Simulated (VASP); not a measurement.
Input of a VASP 6.6.1 run:

INCAR

```
SYSTEM = Rb6Zn6F17
PREC = Accurate ; ENCUT = 520
EDIFF = 1E-6 ; ISMEAR = -1
SIGMA = 0.05 ; LREAL = Auto
LASPH = .True. ; NELM = 100
ALGO = Fast ; ISIF = 2
LWAVE = .False. ; LCHARG = .False.
NBANDS = 142 ; NELECT = 244.0
```

File KPOINTS:

```
Automatic mesh
0
Gamma
  2 2 1
  0 0 0
```

POSCAR

```
Rb6Zn6F17
1.0
    6.0057560000      0.0000000000      0.0000000000
   -3.0028780000      5.2011370000      0.0000000000
    0.0000000000      0.0000000000     14.7023850000
Rb Zn F
6 6 17
Direct
    0.6586375916      0.3173344598      0.9133008012
    0.3705642120      0.7144207122      0.4043833705
    0.3084991393      0.6998854289      0.1060644242
    0.6615895731      0.3303316179      0.5891629147
    0.0225602995      0.0187459011      0.2406412293
    0.0238659691      0.0270517773      0.7604548514
    0.6969844405      0.2835341580      0.1410247385
    0.3277143595      0.6990202335      0.6586210333
    0.3516974390      0.6566064305      0.8466993620
    0.6845362719      0.3168153425      0.3530719676
   -0.0502400087      0.0041529381     -0.0170108455
    0.0078403697      0.0046912819      0.5100396976
    0.1988907790      0.3795323984      0.9332499455
    0.6052266191      0.8590237096      0.9336172329
    0.1567833000      0.8595428269      0.9430442748
    0.8516122562      0.1429879659      0.4141096836
    0.3414132129      0.1169359700      0.1146072559
    0.8495697462      0.6218063473      0.4137696027
    0.3635860891      0.1617146405      0.4194489534
    0.1234771880      0.2946086596      0.5968147345
    0.1506062636      0.7895773559      0.5543998474
    0.9005683650      0.2326414397      0.0647105895
    0.7137960299      0.5695485429      0.0842856448
    0.6574119131      0.7865972383      0.5517812246
    0.0273512001      0.5466304771      0.7625225431
    0.5148828406      0.0896342473      0.2669498860
    0.4762210588      0.5063700495      0.7382339668
    0.4724015720      0.9146653895      0.7580402771
    0.9483951262      0.4184085134      0.2307108677
```

Potentials or basis: VASP PAW LDA potentials, release 64 (Rb_sv, Zn, F).

Run with:

```sh
$ cat potpaw_LDA.64/Rb_sv/POTCAR potpaw_LDA.64/Zn/POTCAR potpaw_LDA.64/F/POTCAR > POTCAR
$ mpirun -np 1 vasp_std > vasp.out
```

Problem. Estimate the band gap on the k mesh.

Solution. 2.87 eV, indirect (least direct gap 2.92 eV).

Problem. Predict the largest force.

Solution. 2.639 eV/Å.

Forces on the atoms (eV/Å):
```
Rb  -0.355  0.550 -0.126
Rb  -0.103 -0.557  0.074
Rb   0.575 -0.936 -0.443
Rb  -0.012  0.228 -0.135
Rb  -0.017 -0.342  0.657
Rb  -0.041 -0.068 -0.296
Zn  -2.295  0.034  1.281
Zn   0.079 -2.007 -1.711
Zn  -0.929 -1.405 -0.046
Zn   0.944  1.023  1.211
Zn   1.213  0.108  0.502
Zn  -0.020  0.244 -0.988
F    0.019 -0.704 -0.524
F    1.084  0.392  0.360
F   -0.984  0.248 -0.181
F    0.625 -0.103  0.278
F   -0.555  0.294 -0.665
F   -0.117  0.769 -0.181
F   -1.165 -0.170  0.882
F    0.116  0.193 -0.004
F    0.638  0.168  1.413
F    1.615 -1.375 -1.252
F   -0.151  1.706 -0.513
F   -0.596  0.042  1.085
F    0.562  0.009 -0.099
F   -0.333 -1.729 -1.701
F   -0.462  0.205  0.408
F    0.089  2.226 -0.193
F    0.575  0.956  0.908
```

Caveat: the k mesh is coarse (spacing up to 0.60 Å⁻¹), so the values aren't converged; the cell carries a net charge on a neutralising background, which shifts energy and pressure; the cell is charged against a uniform background, so pressure and absolute levels hang on convention. A hybrid or GW would open this gap; LDA tends to underestimate it.

Run time: the LDA single point behind this (29 atoms in its input) needed 10 min on one MPI rank of Intel Xeon 6975P-C (Granite Rapids). The host was shared, so the time is rough.
